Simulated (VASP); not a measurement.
# LaSi2Ir2 (P4/nmm) in VASP: further runs

The runs below take LaSi2Ir2 through single point, with PBEsol.

All numbers are computed with VASP 6.6.1; they aren't measurements. Logs are shortened: lines on timing, memory, paths and dates and some standing lists are left out, and cuts for length are marked.

## 1. The cell of the first run

The structure is tetragonal, space group P4/nmm (No. 129). The conventional cell has a = 4.136 Å, b = 4.136 Å, c = 9.788 Å, α = 90.00°, β = 90.00°, γ = 90.00°. La (site symmetry 4mm) has 9 Ir at 3.14 to 3.62 Å and 9 Si at 3.16 to 3.76 Å and 4 La at 4.14 Å within 4.2 Å. Within 3.2 Å of Si (site symmetry 4mm) lie 5 Ir at 2.41 to 2.42 Å and 4 La at 3.19 Å. Within 3.2 Å of Si (site symmetry -4m2) lie 4 Ir at 2.41 Å and 4 Si at 2.92 Å and 4 La at 3.16 Å. Ir (site symmetry 4mm) has 5 Si at 2.41 Å and 4 La at 3.14 Å within 3.2 Å. Ir (site symmetry -4m2) has 4 Si at 2.42 Å and 4 Ir at 2.92 Å and 4 La at 3.25 Å within 3.3 Å.

## 2. Single point, PBEsol

INCAR

```
PREC     = Accurate       # precision mode
ENCUT    = 520            # plane-wave cutoff, eV
EDIFF    = 1E-6           # SCF threshold, eV
ISMEAR   = 1              # smearing method
SIGMA    = 0.1            # smearing width, eV
LREAL    = F              # projectors in reciprocal space
LASPH    = T              # aspherical terms in the spheres
NELM     = 80             # most SCF steps
ALGO     = Normal         # electronic algorithm
ISIF     = 2              # what is computed and relaxed
LWAVE    = F              # write WAVECAR
LCHARG   = T              # write CHGCAR
GGA      = PS             # functional
LELF     = T              # ELF
LVHAR    = T            
NBANDS   = 48             # bands
```

KPOINTS

```
regular mesh
0
Gamma
  7 7 3
```

POSCAR

```
LaSi2Ir2
1.0
    4.1361972374      0.0000000000      0.0000000000
    0.0000000000      4.1361972374      0.0000000000
    0.0000000000      0.0000000000      9.7881565100
La Si Ir
2 4 4
Direct
    0.0000000000      0.5000000000      0.2564410000
    0.5000000000      0.0000000000      0.7435590000
    0.5000000000      0.0000000000      0.1274900000
    0.0000000000      0.5000000000      0.8725100000
    0.5000000000      0.5000000000      0.5000000000
    0.0000000000      0.0000000000      0.5000000000
    0.5000000000      0.0000000000      0.3737290000
    0.0000000000      0.5000000000      0.6262710000
    0.5000000000      0.5000000000      0.0000000000
    0.0000000000      0.0000000000      0.0000000000
```

Potentials or basis: VASP PAW PBE potentials, release 64 (La, Si, Ir).

Command:

```console
$ cat potpaw_PBE.64/La/POTCAR potpaw_PBE.64/Si/POTCAR potpaw_PBE.64/Ir/POTCAR > POTCAR
$ mpirun -np 1 vasp_std > vasp.out
```

OUTCAR:

```text
PREC = Accurate
   ENCUT = 520
   EDIFF = 1E-6
   ISMEAR = 1
   LREAL = F
   LASPH = T
   NELM = 80
   ISIF = 2
   GGA = PS

 ion  position               nearest neighbor table
   1  0.000  0.500  0.256-   7 3.14   7 3.14   7 3.14   7 3.14   6 3.16   5 3.16   5 3.16   6 3.16
                             3 3.19   3 3.19   3 3.19   3 3.19  10 3.25   9 3.25  10 3.25   9 3.25
   2  0.500  0.000  0.744-   8 3.14   8 3.14   8 3.14   8 3.14   6 3.16   6 3.16   5 3.16   5 3.16
                             4 3.19   4 3.19   4 3.19   4 3.19   9 3.25  10 3.25  10 3.25   9 3.25
   3  0.500  0.000  0.127-   7 2.41   9 2.42  10 2.42   9 2.42  10 2.42   1 3.19   1 3.19   1 3.19
                             1 3.19
   4  0.000  0.500  0.873-   8 2.41   9 2.42  10 2.42  10 2.42   9 2.42   2 3.19   2 3.19   2 3.19
                             2 3.19
   5  0.500  0.500  0.500-   7 2.41   8 2.41   7 2.41   8 2.41   6 2.92   6 2.92   6 2.92   6 2.92
                             1 3.16   2 3.16   2 3.16   1 3.16
   6  0.000  0.000  0.500-   7 2.41   8 2.41   8 2.41   7 2.41   5 2.92   5 2.92   5 2.92   5 2.92
                             2 3.16   1 3.16   2 3.16   1 3.16
   7  0.500  0.000  0.374-   5 2.41   6 2.41   5 2.41   6 2.41   3 2.41   1 3.14   1 3.14   1 3.14
                             1 3.14
   8  0.000  0.500  0.626-   5 2.41   6 2.41   6 2.41   5 2.41   4 2.41   2 3.14   2 3.14   2 3.14
                             2 3.14
   9  0.500  0.500  0.000-   3 2.42   4 2.42   3 2.42   4 2.42  10 2.92  10 2.92  10 2.92  10 2.92
                             1 3.25   2 3.25   2 3.25   1 3.25
  10  0.000  0.000  0.000-   3 2.42   4 2.42   4 2.42   3 2.42   9 2.92   9 2.92   9 2.92   9 2.92
                             2 3.25   1 3.25   2 3.25   1 3.25

  LATTYP: Found a simple tetragonal cell.
 ALAT       =     4.1361972374
 C/A-ratio  =     2.3664627067

  Lattice vectors:

 A1 = (   4.1361972374,   0.0000000000,   0.0000000000)
 A2 = (   0.0000000000,   4.1361972374,   0.0000000000)
 A3 = (   0.0000000000,   0.0000000000,   9.7881565100)

Analysis of symmetry for initial positions (statically):
=====================================================================
 Subroutine PRICEL returns:
 Original cell was already a primitive cell.

 Routine SETGRP: Setting up the symmetry group for a
 simple tetragonal supercell.

 Subroutine GETGRP returns: Found 16 space group operations
 (whereof  8 operations were pure point group operations)
 out of a pool of 16 trial point group operations.

The static configuration has the point symmetry D_2d.
 The point group associated with its full space group is D_4h.

Analysis of symmetry for dynamics (positions and initial velocities):
=====================================================================
 Subroutine PRICEL returns:
 Original cell was already a primitive cell.

 Routine SETGRP: Setting up the symmetry group for a
 simple tetragonal supercell.

 Subroutine GETGRP returns: Found 16 space group operations
 (whereof  8 operations were pure point group operations)
 out of a pool of 16 trial point group operations.

The dynamic configuration has the point symmetry D_2d.
 The point group associated with its full space group is D_4h.

 Subroutine INISYM returns: Found 16 space group operations
 (whereof  8 operations are pure point group operations),
 and found     1 'primitive' translations

----------------------------------------------------------------------------------------

                                     Primitive cell

  volume of cell :     167.4570

  direct lattice vectors                    reciprocal lattice vectors
     4.136197237  0.000000000  0.000000000     0.241767968  0.000000000  0.000000000
     0.000000000  4.136197237  0.000000000     0.000000000  0.241767968  0.000000000
     0.000000000  0.000000000  9.788156510     0.000000000  0.000000000  0.102164284

  length of vectors
     4.136197237  4.136197237  9.788156510     0.241767968  0.241767968  0.102164284

  position of ions in fractional coordinates (direct lattice)
     0.000000000  0.500000000  0.256441000
     0.500000000  0.000000000  0.743559000
     0.500000000  0.000000000  0.127490000
     0.000000000  0.500000000  0.872510000
     0.500000000  0.500000000  0.500000000
     0.000000000  0.000000000  0.500000000
     0.500000000  0.000000000  0.373729000
     0.000000000  0.500000000  0.626271000
     0.500000000  0.500000000  0.000000000
     0.000000000  0.000000000  0.000000000

  ion indices of the primitive-cell ions
   primitive index   ion index
                 1           1
                 2           2
                 3           3
                 4           4
                 5           5
                 6           6
                 7           7
                 8           8
                 9           9
                10          10

----------------------------------------------------------------------------------------

 KPOINTS: regular mesh

Automatic generation of k-mesh.
 Grid dimensions read from file:
 generate k-points for:    7    7    3

 Generating k-lattice:

  Cartesian coordinates                     Fractional coordinates (reciprocal lattice)
     0.034538281  0.000000000  0.000000000     0.142857143  0.000000000  0.000000000
     0.000000000  0.034538281  0.000000000     0.000000000  0.142857143  0.000000000
     0.000000000  0.000000000  0.034054761     0.000000000  0.000000000  0.333333333

  Length of vectors
     0.034538281  0.034538281  0.034054761

  Shift w.r.t. Gamma in fractional coordinates (k-lattice)
     0.000000000  0.000000000  0.000000000

 Subroutine IBZKPT returns following result:
 ===========================================

 Found     20 irreducible k-points:

 Following reciprocal coordinates:
            Coordinates               Weight
  0.000000  0.000000  0.000000      1.000000
  0.142857  0.000000  0.000000      4.000000
  0.285714  0.000000  0.000000      4.000000
  0.428571  0.000000  0.000000      4.000000
  0.142857  0.142857  0.000000      4.000000
  0.285714  0.142857  0.000000      8.000000
[... 12 lines left out ...]
  0.428571  0.285714  0.333333     16.000000
  0.428571  0.428571  0.333333      8.000000
   k-points           NKPTS =     20   k-points in BZ     NKDIM =     20   number of bands    NBANDS=     48
   number of dos      NEDOS =    301   number of ions     NIONS =     10
   total plane-waves  NPLWV =  81920
   dimension x,y,z NGX =    32 NGY =   32 NGZ =   80
   dimension x,y,z NGXF=    64 NGYF=   64 NGZF=  160
   ions per type =               2   4   4
   NGX,Y,Z   is equivalent  to a cutoff of  12.86, 12.86, 13.59 a.u.
   NGXF,Y,Z  is equivalent  to a cutoff of  25.72, 25.72, 27.18 a.u.
 SYSTEM =  unknown system
   PREC   = accura    normal or accurate (medium, high low for compatibility)
   ISTART =      0    job   : 0-new  1-cont  2-samecut
   ICHARG =      2    charge: 1-file 2-atom 10-const
   ISPIN  =      1    spin polarized calculation?
   LNONCOLLINEAR =      F non collinear calculations
   LSORBIT =      F    spin-orbit coupling
   LASPH  =      T    aspherical Exc in radial PAW
   ENCUT  =  520.0 eV  38.22 Ry    6.18 a.u.   7.69  7.69 18.20*2*pi/ulx,y,z
   NELM   =     80;   NELMIN=  2; NELMDL= -5     # of ELM steps
   EDIFF  = 0.1E-05   stopping-criterion for ELM
   LREAL  =      F    real-space projection
   EDIFFG = 0.1E-04   stopping-criterion for IOM
   NSW    =      0    number of steps for IOM
   IBRION =     -1    ionic relax: 0-MD 1-quasi-New 2-CG
   NFREE  =      0    steps in history (QN), initial steepest desc. (CG)
   ISIF   =      2    stress and relaxation
   ISYM   =      2    0-nonsym 1-usesym 2-fastsym
   POTIM  = 0.5000    time-step for ionic-motion
   TEBEG  =    0.0;   TEEND  =   0.0 temperature during run
   PSTRESS=    0.0 pullay stress
   NELECT =      74.0000    total number of electrons
   NUPDOWN=      -1.0000    fix difference up-down
   EMIN   =  10.00;   EMAX   =-10.00  energy-range for DOS
   EFERMI =   0.00;   METHOD = LEGACY
   ISMEAR =     1;   SIGMA  =   0.10  broadening in eV -4-tet -1-fermi 0-gaus
   EFERMI_NEDOS =   21; number of points for ismear=-14 and -15
   IALGO  =     38    algorithm
   IMIX   =      4    mixing-type and parameters
     AMIX     =   0.40;   BMIX     =  1.00
     AMIX_MAG =   1.60;   BMIX_MAG =  1.00
  volume/ion in A,a.u.               =      16.75       113.01
  Fermi-wavevector in a.u.,A,eV,Ry     =   1.246955  2.356404 21.155671  1.554898
  Thomas-Fermi vector in A             =   2.381109
   LORBIT       =      0    0 simple, 1 ext, 2 COOP (PROOUT), +10 PAW based schemes
   GGA     = PS    functional components
   LHFCALC =     F    Hartree Fock is set to
   AEXX    =    0.0000 exact exchange contribution
   IVDW    =     0    specifies the selected vdW correction
   LEPSILON=     F    determine dielectric tensor
   LRPA    =     F    only Hartree local field effects (RPA)
 non-spin polarized calculation
 Methfessel and Paxton  Order N= 1 SIGMA  =   0.10
  energy-cutoff  :      520.00
  volume of cell :      167.46
 maximum number of plane-waves:      4525
 NGX is ok and might be reduce to    32
   NGX = 15   NGY = 15   NGZ = 37

 number of electron      73.9999996 magnetization

 Free energy of the ion-electron system (eV)
  ---------------------------------------------------
  ext. energy  EPLUGINS =         0.00000000
  ---------------------------------------------------
  free energy    TOTEN  =       -83.48680584 eV

  energy without entropy =      -83.48449267  energy(sigma->0) =      -83.48603478

 E-fermi :  10.0148     XC(G=0): -12.1038

 val. band max:       10.0060580737   @ k =   0.4286   0.2857   0.0000
 cond. band min:      10.0214622850   @ k =   0.2857   0.2857   0.0000
 fundamental gap:      0.0154042113
 Fermi energy:        10.0147664153

 k-point     1 :       0.0000    0.0000    0.0000
  band No.  band energies     occupation
      1     -21.6837      2.00000
      2     -21.6788      2.00000
      3      -6.0665      2.00000
      4      -5.7944      2.00000
      5      -5.4426      2.00000
      6      -5.4426      2.00000
[... 40 lines left out ...]
     47      13.0191      0.00000
     48      13.0913      0.00000
[... 967 lines left out ...]
     47      13.1504      0.00000
     48      13.1620      0.00000

------------------------ aborting loop because EDIFF is reached ----------------------------------------

  FORCE on cell =-STRESS in cart. coord.  units (eV):
  Direction    XX          YY          ZZ          XY          YZ          ZX
  --------------------------------------------------------------------------------------
  -------------------------------------------------------------------------------------
  Total        6.7449786      6.7449786      6.9900799      0.0000000      0.0000000      0.0000000
  in kB       64.5338792     64.5338792     66.8789335      0.0000000      0.0000000      0.0000000
  external PRESSURE =      65.3155640 kB  Pullay stress =       0.0000000 kB

 VOLUME and BASIS-vectors are now :
 -----------------------------------------------------------------------------
  energy-cutoff  :      520.00
  volume of cell :      167.46
      direct lattice vectors                 reciprocal lattice vectors
     4.136197237  0.000000000  0.000000000     0.241767968  0.000000000  0.000000000
     0.000000000  4.136197237  0.000000000     0.000000000  0.241767968  0.000000000
     0.000000000  0.000000000  9.788156510     0.000000000  0.000000000  0.102164284

 POSITION                                       TOTAL-FORCE (eV/Angst)
 -----------------------------------------------------------------------------------
      0.00000      2.06810      2.51008        -0.000000      0.000000     -0.051306
      2.06810      0.00000      7.27807         0.000000      0.000000      0.051306
      2.06810      0.00000      1.24789        -0.000000     -0.000000      0.335943
      0.00000      2.06810      8.54026        -0.000000      0.000000     -0.335943
      2.06810      2.06810      4.89408        -0.000000      0.000000     -0.000000
      0.00000      0.00000      4.89408        -0.000000     -0.000000     -0.000000
      2.06810      0.00000      3.65812        -0.000000      0.000000     -0.237471
      0.00000      2.06810      6.13004        -0.000000      0.000000      0.237471
      2.06810      2.06810      0.00000        -0.000000     -0.000000     -0.000000
      0.00000      0.00000      0.00000        -0.000000      0.000000     -0.000000
 -----------------------------------------------------------------------------------
    total drift:                                0.000000     -0.000000     -0.000000

  FREE ENERGIE OF THE ION-ELECTRON SYSTEM (eV)
  ---------------------------------------------------
  free  energy   TOTEN  =       -83.4868058386 eV

  energy  without entropy=      -83.4844926685  energy(sigma->0) =      -83.48603478
```

It took 18 min on 1 thread of Intel Xeon 8259CL, shared host; peak memory 0.37 GiB.

What came out:

```
Free energy            : -83.4868 eV
Pressure               : 6.5 GPa
Largest force          : 0.336 eV/Å
Band gap on the k mesh : zero (bands 37 and 38 overlap by 1.65 eV)
```

Forces on the atoms (eV/Å):
```
La   0.000  0.000 -0.051
La   0.000  0.000  0.051
Si   0.000  0.000  0.336
Si   0.000  0.000 -0.336
Si   0.000  0.000  0.000
Si   0.000  0.000  0.000
Ir   0.000  0.000 -0.237
Ir   0.000  0.000  0.237
Ir   0.000  0.000  0.000
Ir   0.000  0.000  0.000
```

Levels at points of the mesh, in eV from the Fermi level:
```
           k point  band 34  band 35  band 36  band 37  band 38  band 39
(0.00, 0.00, 0.00)    -0.74     0.21     0.21     0.49     0.79     1.73
```

Caveat: the cell stands under pressure; the PAW data sets were made with another functional, which shifts forces and pressure a little; spin-orbit coupling is left out, which moves the levels of the heavy elements.

[end of part 1 of 2]
